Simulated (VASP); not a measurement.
# CrCl3 (R-3) in VASP: notebook

CrCl3 is run at these levels: PBEsol+U; tasks: single point, electric field gradients.

Program: VASP 6.6.1. These are calculated values, not measurements. Logs are shortened: lines on timing, memory, paths and dates and some standing lists are left out, and cuts for length are marked.

### Step 1. The cell of the first run

Symmetry: R-3, No. 148, trigonal system. Conventional cell: a = 5.996 Å, b = 5.996 Å, c = 17.885 Å, α = 90.00°, β = 90.00°, γ = 120.00°. Cr (site symmetry 3) has 6 Cl at 2.35 Å within 3.1 Å. Within 3.1 Å of Cl (site symmetry 1) lie 2 Cr at 2.35 Å.

### Step 2. Single point, PBEsol+U, collinear spin, ferromagnetic start

The input, INCAR:

```
SYSTEM = CrCl3
ALGO = Normal
EDIFF = 1E-6
ENCUT = 520
GGA = PS
ISIF = 2
ISMEAR = -1
ISPIN = 2
LASPH = .True.
LCHARG = .False.
LDAU = .True.
LDAUJ = 0 0
LDAUL = 2 -1
LDAUPRINT = 1
LDAUTYPE = 2
LDAUU = 3.5 0
LMAXMIX = 4
LORBIT = 11
LREAL = .False.
LWAVE = .False.
MAGMOM = 3 3 0 0 0 0 0 0
NBANDS = 47
NELM = 150
PREC = Accurate
SIGMA = 0.01
```

The input, KPOINTS:

```
k-points
0
Gamma
  3 3 3
  0 0 0
```

The input, POSCAR:

```
CrCl3
1.0
    2.9980550308      1.7309278791      5.9617363935
   -2.9980550308      1.7309278791      5.9617363935
    0.0000000000     -3.4618557582      5.9617363935
Cr Cl
2 6
Direct
    0.3334433491      0.3334433491      0.3334433491
    0.6665566509      0.6665566509      0.6665566509
    0.9259999303      0.2807705479      0.5703587680
    0.4296412320      0.0740000697      0.7192294521
    0.0740000697      0.7192294521      0.4296412320
    0.2807705479      0.5703587680      0.9259999303
    0.7192294521      0.4296412320      0.0740000697
    0.5703587680      0.9259999303      0.2807705479
```

Potentials or basis: VASP PAW PBE potentials, release 64 (Cr_pv, Cl).

Command:

```console
cat potpaw_PBE.64/Cr_pv/POTCAR potpaw_PBE.64/Cl/POTCAR > POTCAR
mpirun -np 1 vasp_std > vasp.out
```

OUTCAR:

```text
SYSTEM = CrCl3
   EDIFF = 1E-6
   ENCUT = 520
   GGA = PS
   ISIF = 2
   ISMEAR = -1
   ISPIN = 2
   LASPH = .True.
   LORBIT = 11
   LREAL = .False.
   NELM = 150
   PREC = Accurate

 ion  position               nearest neighbor table
   1  0.333  0.333  0.333-   5 2.35   4 2.35   7 2.35   8 2.35   3 2.35   6 2.35
   2  0.667  0.667  0.667-   3 2.35   8 2.35   6 2.35   4 2.35   5 2.35   7 2.35
   3  0.926  0.281  0.570-   2 2.35   1 2.35
   4  0.430  0.074  0.719-   1 2.35   2 2.35
   5  0.074  0.719  0.430-   1 2.35   2 2.35
   6  0.281  0.570  0.926-   2 2.35   1 2.35
   7  0.719  0.430  0.074-   1 2.35   2 2.35
   8  0.570  0.926  0.281-   2 2.35   1 2.35

  LATTYP: Found a trigonal (rhomboedric) cell.
 ALAT       =     6.8939644702
 COS(alpha) =     0.6217568126

  Lattice vectors:

 A1 = (   2.9980550308,   1.7309278791,   5.9617363935)
 A2 = (  -2.9980550308,   1.7309278791,   5.9617363935)
 A3 = (   0.0000000000,  -3.4618557582,   5.9617363935)

Analysis of symmetry for initial positions (statically):
=====================================================================
 Subroutine PRICEL returns:
 Original cell was already a primitive cell.

 Routine SETGRP: Setting up the symmetry group for a
 trigonal (rhombohedral) supercell.

 Subroutine GETGRP returns: Found  6 space group operations
 (whereof  6 operations were pure point group operations)
 out of a pool of 12 trial point group operations.

The static configuration has the point symmetry S_6 .

Analysis of symmetry for dynamics (positions and initial velocities):
=====================================================================
 Subroutine PRICEL returns:
 Original cell was already a primitive cell.

 Routine SETGRP: Setting up the symmetry group for a
 trigonal (rhombohedral) supercell.

 Subroutine GETGRP returns: Found  6 space group operations
 (whereof  6 operations were pure point group operations)
 out of a pool of 12 trial point group operations.

The dynamic configuration has the point symmetry S_6 .

Analysis of structural, dynamic, and magnetic symmetry:
=====================================================================
 Subroutine PRICEL returns:
 Original cell was already a primitive cell.

 Routine SETGRP: Setting up the symmetry group for a
 trigonal (rhombohedral) supercell.

 Subroutine GETGRP returns: Found  6 space group operations
 (whereof  6 operations were pure point group operations)
 out of a pool of 12 trial point group operations.

The overall configuration has the point symmetry S_6 .

 Subroutine INISYM returns: Found  6 space group operations
 (whereof  6 operations are pure point group operations),
 and found     1 'primitive' translations

----------------------------------------------------------------------------------------

                                     Primitive cell

  volume of cell :     185.6276

  direct lattice vectors                    reciprocal lattice vectors
     2.998055031  1.730927879  5.961736393     0.166774791  0.096287470  0.055912122
    -2.998055031  1.730927879  5.961736393    -0.166774791  0.096287470  0.055912122
     0.000000000 -3.461855758  5.961736393     0.000000000 -0.192574941  0.055912122

  length of vectors
     6.893964470  6.893964470  6.893964470     0.200527487  0.200527487  0.200527487

  position of ions in fractional coordinates (direct lattice)
     0.333443349  0.333443349  0.333443349
     0.666556651  0.666556651  0.666556651
     0.925999930  0.280770548  0.570358768
     0.429641232  0.074000070  0.719229452
     0.074000070  0.719229452  0.429641232
     0.280770548  0.570358768  0.925999930
     0.719229452  0.429641232  0.074000070
     0.570358768  0.925999930  0.280770548

  ion indices of the primitive-cell ions
   primitive index   ion index
                 1           1
                 2           2
                 3           3
[... 107 lines left out ...]
 -0.2785  0.5408  0.0000  0.0000  0.0003
  0.0000  0.0000  0.9320  0.0000  0.0000
  0.0003  0.0000  0.0000  0.5408  0.2785
 -0.0000  0.0003  0.0000  0.2785  0.7349

spin component  2

  0.0921  0.0722  0.0000 -0.0001 -0.0000
  0.0722  0.1405 -0.0000  0.0000 -0.0001
  0.0000 -0.0000  0.0364 -0.0000  0.0000
 -0.0001  0.0000 -0.0000  0.1405 -0.0722
 -0.0000 -0.0001  0.0000 -0.0722  0.0921

 occupancies and eigenvectors

  o =  0.0364  v =  0.0000  0.0000  0.0000  0.0000  0.0000  0.0000  0.0000 -1.0000  0.0000  0.0000      0.0000  0.0000  0.0000  0.0000  0.0000  0.0000  0.0000  0.0000  0.0000  0.0000
  o =  0.0402  v =  0.0000  0.0000  0.0000  0.0000  0.0000 -0.0010  0.0001 -0.0000 -0.5839 -0.8118      0.0000  0.0000  0.0000  0.0000  0.0000  0.0000  0.0000  0.0000  0.0000  0.0000
  o =  0.0402  v =  0.0000  0.0000  0.0000  0.0000  0.0000 -0.8118  0.5839  0.0000  0.0001  0.0010      0.0000  0.0000  0.0000  0.0000  0.0000  0.0000  0.0000  0.0000  0.0000  0.0000
  o =  0.1924  v =  0.0000  0.0000  0.0000  0.0000  0.0000  0.0006  0.0000  0.0000 -0.8118  0.5839      0.0000  0.0000  0.0000  0.0000  0.0000  0.0000  0.0000  0.0000  0.0000  0.0000
  o =  0.1924  v =  0.0000  0.0000  0.0000  0.0000  0.0000 -0.5839 -0.8118  0.0000 -0.0000  0.0006      0.0000  0.0000  0.0000  0.0000  0.0000  0.0000  0.0000  0.0000  0.0000  0.0000
  o =  0.3429  v = -0.0006  0.0000  0.0000  0.8152 -0.5792  0.0000  0.0000  0.0000  0.0000  0.0000      0.0000  0.0000  0.0000  0.0000  0.0000  0.0000  0.0000  0.0000  0.0000  0.0000
  o =  0.3429  v = -0.5792 -0.8152 -0.0000  0.0000  0.0006  0.0000  0.0000  0.0000  0.0000  0.0000      0.0000  0.0000  0.0000  0.0000  0.0000  0.0000  0.0000  0.0000  0.0000  0.0000
  o =  0.9320  v = -0.0000 -0.0000  1.0000 -0.0000 -0.0000  0.0000  0.0000  0.0000  0.0000  0.0000      0.0000  0.0000  0.0000  0.0000  0.0000  0.0000  0.0000  0.0000  0.0000  0.0000
  o =  0.9328  v =  0.0009 -0.0000  0.0000  0.5792  0.8152  0.0000  0.0000  0.0000  0.0000  0.0000      0.0000  0.0000  0.0000  0.0000  0.0000  0.0000  0.0000  0.0000  0.0000  0.0000
  o =  0.9328  v =  0.8152 -0.5792 -0.0000 -0.0000 -0.0009  0.0000  0.0000  0.0000  0.0000  0.0000      0.0000  0.0000  0.0000  0.0000  0.0000  0.0000  0.0000  0.0000  0.0000  0.0000

atom =   2  type =  1  l = 2

 onsite density matrix

spin component  1

  0.7349 -0.2785  0.0000  0.0003 -0.0000
 -0.2785  0.5408  0.0000  0.0000  0.0003
  0.0000  0.0000  0.9320  0.0000  0.0000
  0.0003  0.0000  0.0000  0.5408  0.2785
 -0.0000  0.0003  0.0000  0.2785  0.7349

spin component  2

  0.0921  0.0722  0.0000 -0.0001 -0.0000
  0.0722  0.1405 -0.0000  0.0000 -0.0001
  0.0000 -0.0000  0.0364 -0.0000  0.0000
 -0.0001  0.0000 -0.0000  0.1405 -0.0722
 -0.0000 -0.0001  0.0000 -0.0722  0.0921

 occupancies and eigenvectors

  o =  0.0364  v =  0.0000  0.0000  0.0000  0.0000  0.0000  0.0000  0.0000 -1.0000  0.0000  0.0000      0.0000  0.0000  0.0000  0.0000  0.0000  0.0000  0.0000  0.0000  0.0000  0.0000
  o =  0.0402  v =  0.0000  0.0000  0.0000  0.0000  0.0000 -0.0010  0.0001 -0.0000 -0.5839 -0.8118      0.0000  0.0000  0.0000  0.0000  0.0000  0.0000  0.0000  0.0000  0.0000  0.0000
  o =  0.0402  v =  0.0000  0.0000  0.0000  0.0000  0.0000 -0.8118  0.5839  0.0000  0.0001  0.0010      0.0000  0.0000  0.0000  0.0000  0.0000  0.0000  0.0000  0.0000  0.0000  0.0000
  o =  0.1924  v =  0.0000  0.0000  0.0000  0.0000  0.0000  0.0006  0.0000  0.0000 -0.8118  0.5839      0.0000  0.0000  0.0000  0.0000  0.0000  0.0000  0.0000  0.0000  0.0000  0.0000
  o =  0.1924  v =  0.0000  0.0000  0.0000  0.0000  0.0000 -0.5839 -0.8118  0.0000 -0.0000  0.0006      0.0000  0.0000  0.0000  0.0000  0.0000  0.0000  0.0000  0.0000  0.0000  0.0000
  o =  0.3429  v =  0.0006 -0.0000 -0.0000 -0.8152  0.5792  0.0000  0.0000  0.0000  0.0000  0.0000      0.0000  0.0000  0.0000  0.0000  0.0000  0.0000  0.0000  0.0000  0.0000  0.0000
  o =  0.3429  v = -0.5792 -0.8152 -0.0000  0.0000  0.0006  0.0000  0.0000  0.0000  0.0000  0.0000      0.0000  0.0000  0.0000  0.0000  0.0000  0.0000  0.0000  0.0000  0.0000  0.0000
  o =  0.9320  v =  0.0000  0.0000 -1.0000  0.0000  0.0000  0.0000  0.0000  0.0000  0.0000  0.0000      0.0000  0.0000  0.0000  0.0000  0.0000  0.0000  0.0000  0.0000  0.0000  0.0000
  o =  0.9328  v = -0.0009  0.0000 -0.0000 -0.5792 -0.8152  0.0000  0.0000  0.0000  0.0000  0.0000      0.0000  0.0000  0.0000  0.0000  0.0000  0.0000  0.0000  0.0000  0.0000  0.0000
  o =  0.9328  v =  0.8152 -0.5792 -0.0000 -0.0000 -0.0009  0.0000  0.0000  0.0000  0.0000  0.0000      0.0000  0.0000  0.0000  0.0000  0.0000  0.0000  0.0000  0.0000  0.0000  0.0000

 number of electron      66.0000001 magnetization       6.0000002

 Free energy of the ion-electron system (eV)
  ---------------------------------------------------
  ext. energy  EPLUGINS =         0.00000000
  ---------------------------------------------------
  free energy    TOTEN  =       -37.32506712 eV

  energy without entropy =      -37.32506712  energy(sigma->0) =      -37.32506712

 E-fermi :   1.1454     XC(G=0):  -8.9323

 val. band max:        0.8646958985   @ k =   0.3333  -0.0000   0.0000
 cond. band min:       3.4666336086   @ k =  -0.3333   0.3333   0.0000
 fundamental gap:      2.6019377101
 Fermi energy:         1.1454248354

 spin component 1

 k-point     1 :       0.0000    0.0000    0.0000
  band No.  band energies     occupation
      1     -42.5892      1.00000
      2     -42.5892      1.00000
      3     -42.5814      1.00000
      4     -42.5773      1.00000
      5     -42.5743      1.00000
      6     -42.5743      1.00000
[... 277 lines left out ...]
     44       9.7022      0.00000
     45       9.8431      0.00000
 Fermi energy:         1.1454248354

 spin component 2

 k-point     1 :       0.0000    0.0000    0.0000
  band No.  band energies     occupation
      1     -39.5366      1.00000
      2     -39.5366      1.00000
      3     -39.5188      1.00000
      4     -39.5182      1.00000
      5     -39.5182      1.00000
      6     -39.5133      1.00000
[... 277 lines left out ...]
     44      10.3475      0.00000
     45      10.5282      0.00000
 [bands above 45 left out]

------------------------ aborting loop because EDIFF is reached ----------------------------------------

  FORCE on cell =-STRESS in cart. coord.  units (eV):
  Direction    XX          YY          ZZ          XY          YZ          ZX
  --------------------------------------------------------------------------------------
  -------------------------------------------------------------------------------------
  Total        0.3207501      0.3207501      0.7628517     -0.0000001      0.0000000     -0.0000000
  in kB        2.7684379      2.7684379      6.5842775     -0.0000011      0.0000000     -0.0000000
  external PRESSURE =       4.0403844 kB  Pullay stress =       0.0000000 kB

 VOLUME and BASIS-vectors are now :
 -----------------------------------------------------------------------------
  energy-cutoff  :      520.00
  volume of cell :      185.63
      direct lattice vectors                 reciprocal lattice vectors
     2.998055031  1.730927879  5.961736393     0.166774791  0.096287470  0.055912122
    -2.998055031  1.730927879  5.961736393    -0.166774791  0.096287470  0.055912122
     0.000000000 -3.461855758  5.961736393     0.000000000 -0.192574941  0.055912122

 POSITION                                       TOTAL-FORCE (eV/Angst)
 -----------------------------------------------------------------------------------
      0.00000      0.00000      5.96370         0.000000      0.000000     -0.006737
      0.00000      0.00000     11.92151         0.000000      0.000000      0.006737
      1.93443      0.11433     10.59478         0.015117     -0.023068     -0.067705
      1.06623     -1.61810      7.29043        -0.012419     -0.024626      0.067705
     -1.93443     -0.11433      7.29043        -0.015117      0.023068      0.067705
     -0.86820     -1.73243     10.59478        -0.027536     -0.001557     -0.067705
      0.86820      1.73243      7.29043         0.027536      0.001557      0.067705
     -1.06623      1.61810     10.59478         0.012419      0.024626     -0.067705
 -----------------------------------------------------------------------------------
    total drift:                               -0.000000      0.000000     -0.000000

  FREE ENERGIE OF THE ION-ELECTRON SYSTEM (eV)
  ---------------------------------------------------
  free  energy   TOTEN  =       -37.3250671195 eV

  energy  without entropy=      -37.3250671195  energy(sigma->0) =      -37.32506712

 total charge

# of ion       s       p       d       tot
------------------------------------------
    1        0.274   6.287   3.960  10.520
    2        0.274   6.287   3.960  10.520
    3        1.594   3.503   0.000   5.097
    4        1.594   3.503   0.000   5.097
    5        1.594   3.503   0.000   5.097
    6        1.594   3.503   0.000   5.097
    7        1.594   3.503   0.000   5.097
    8        1.594   3.503   0.000   5.097
--------------------------------------------------
tot         10.109  33.594   7.919  51.623

 magnetization (x)

# of ion       s       p       d       tot
------------------------------------------
    1        0.026   0.033   2.975   3.033
    2        0.026   0.033   2.975   3.033
    3       -0.001  -0.055   0.000  -0.056
    4       -0.001  -0.055   0.000  -0.056
    5       -0.001  -0.055   0.000  -0.056
    6       -0.001  -0.055   0.000  -0.056
    7       -0.001  -0.055   0.000  -0.056
    8       -0.001  -0.055   0.000  -0.056
--------------------------------------------------
tot          0.044  -0.264   5.949   5.729
```

It took 5.2 min on 1 thread of Intel Xeon 6975P-C, shared host; peak memory 0.52 GiB.

Results:

* Free energy: -37.3251 eV
* Pressure: 0.4 GPa
* Largest force: 0.073 eV/Å
* Band gap on the k mesh: 2.60 eV, indirect (least direct gap 2.62 eV)
* Net moment: 6.00 μB per cell
* Site moments: Cr +3.03; Cl -0.06 μB
* Valence electrons inside the program's atomic spheres: Cr 10.52; Cl 5.10

Forces on the atoms (eV/Å):
```
Cr   0.000  0.000 -0.007
Cr   0.000  0.000  0.007
Cl   0.015 -0.023 -0.068
Cl  -0.012 -0.025  0.068
Cl  -0.015  0.023  0.068
Cl  -0.028 -0.002 -0.068
Cl   0.028  0.002  0.068
Cl   0.012  0.025 -0.068
```

Levels at points of the mesh, in eV from the valence-band top:
Spin up:
| k point | band 34 | band 35 | band 36 | band 37 | band 38 | band 39 |
| --- | --- | --- | --- | --- | --- | --- |
| (0.00, 0.00, 0.00) | -0.33 | -0.12 | -0.12 | 2.75 | 2.75 | 2.92 |
Spin down:
```
           k point  band 28  band 29  band 30  band 31  band 32  band 33
(0.00, 0.00, 0.00)    -0.44    -0.34    -0.34     4.10     4.10     4.21
```

Eigenvalues of the final occupation matrices:
```
    site  spin  trace               eigenvalues
site 1 d     1   3.48  0.34 0.34 0.93 0.93 0.93
site 1 d     2   0.50  0.04 0.04 0.04 0.19 0.19
site 2 d     1   3.48  0.34 0.34 0.93 0.93 0.93
site 2 d     2   0.50  0.04 0.04 0.04 0.19 0.19
```

Caveat: the PAW data sets were made with another functional, which shifts forces and pressure a little; only a ferromagnetic start was run, and an antiferromagnetic order may lie lower in energy. The state reached can hang on the start; a lower one may exist.

(Continued in part 2 of 2.)
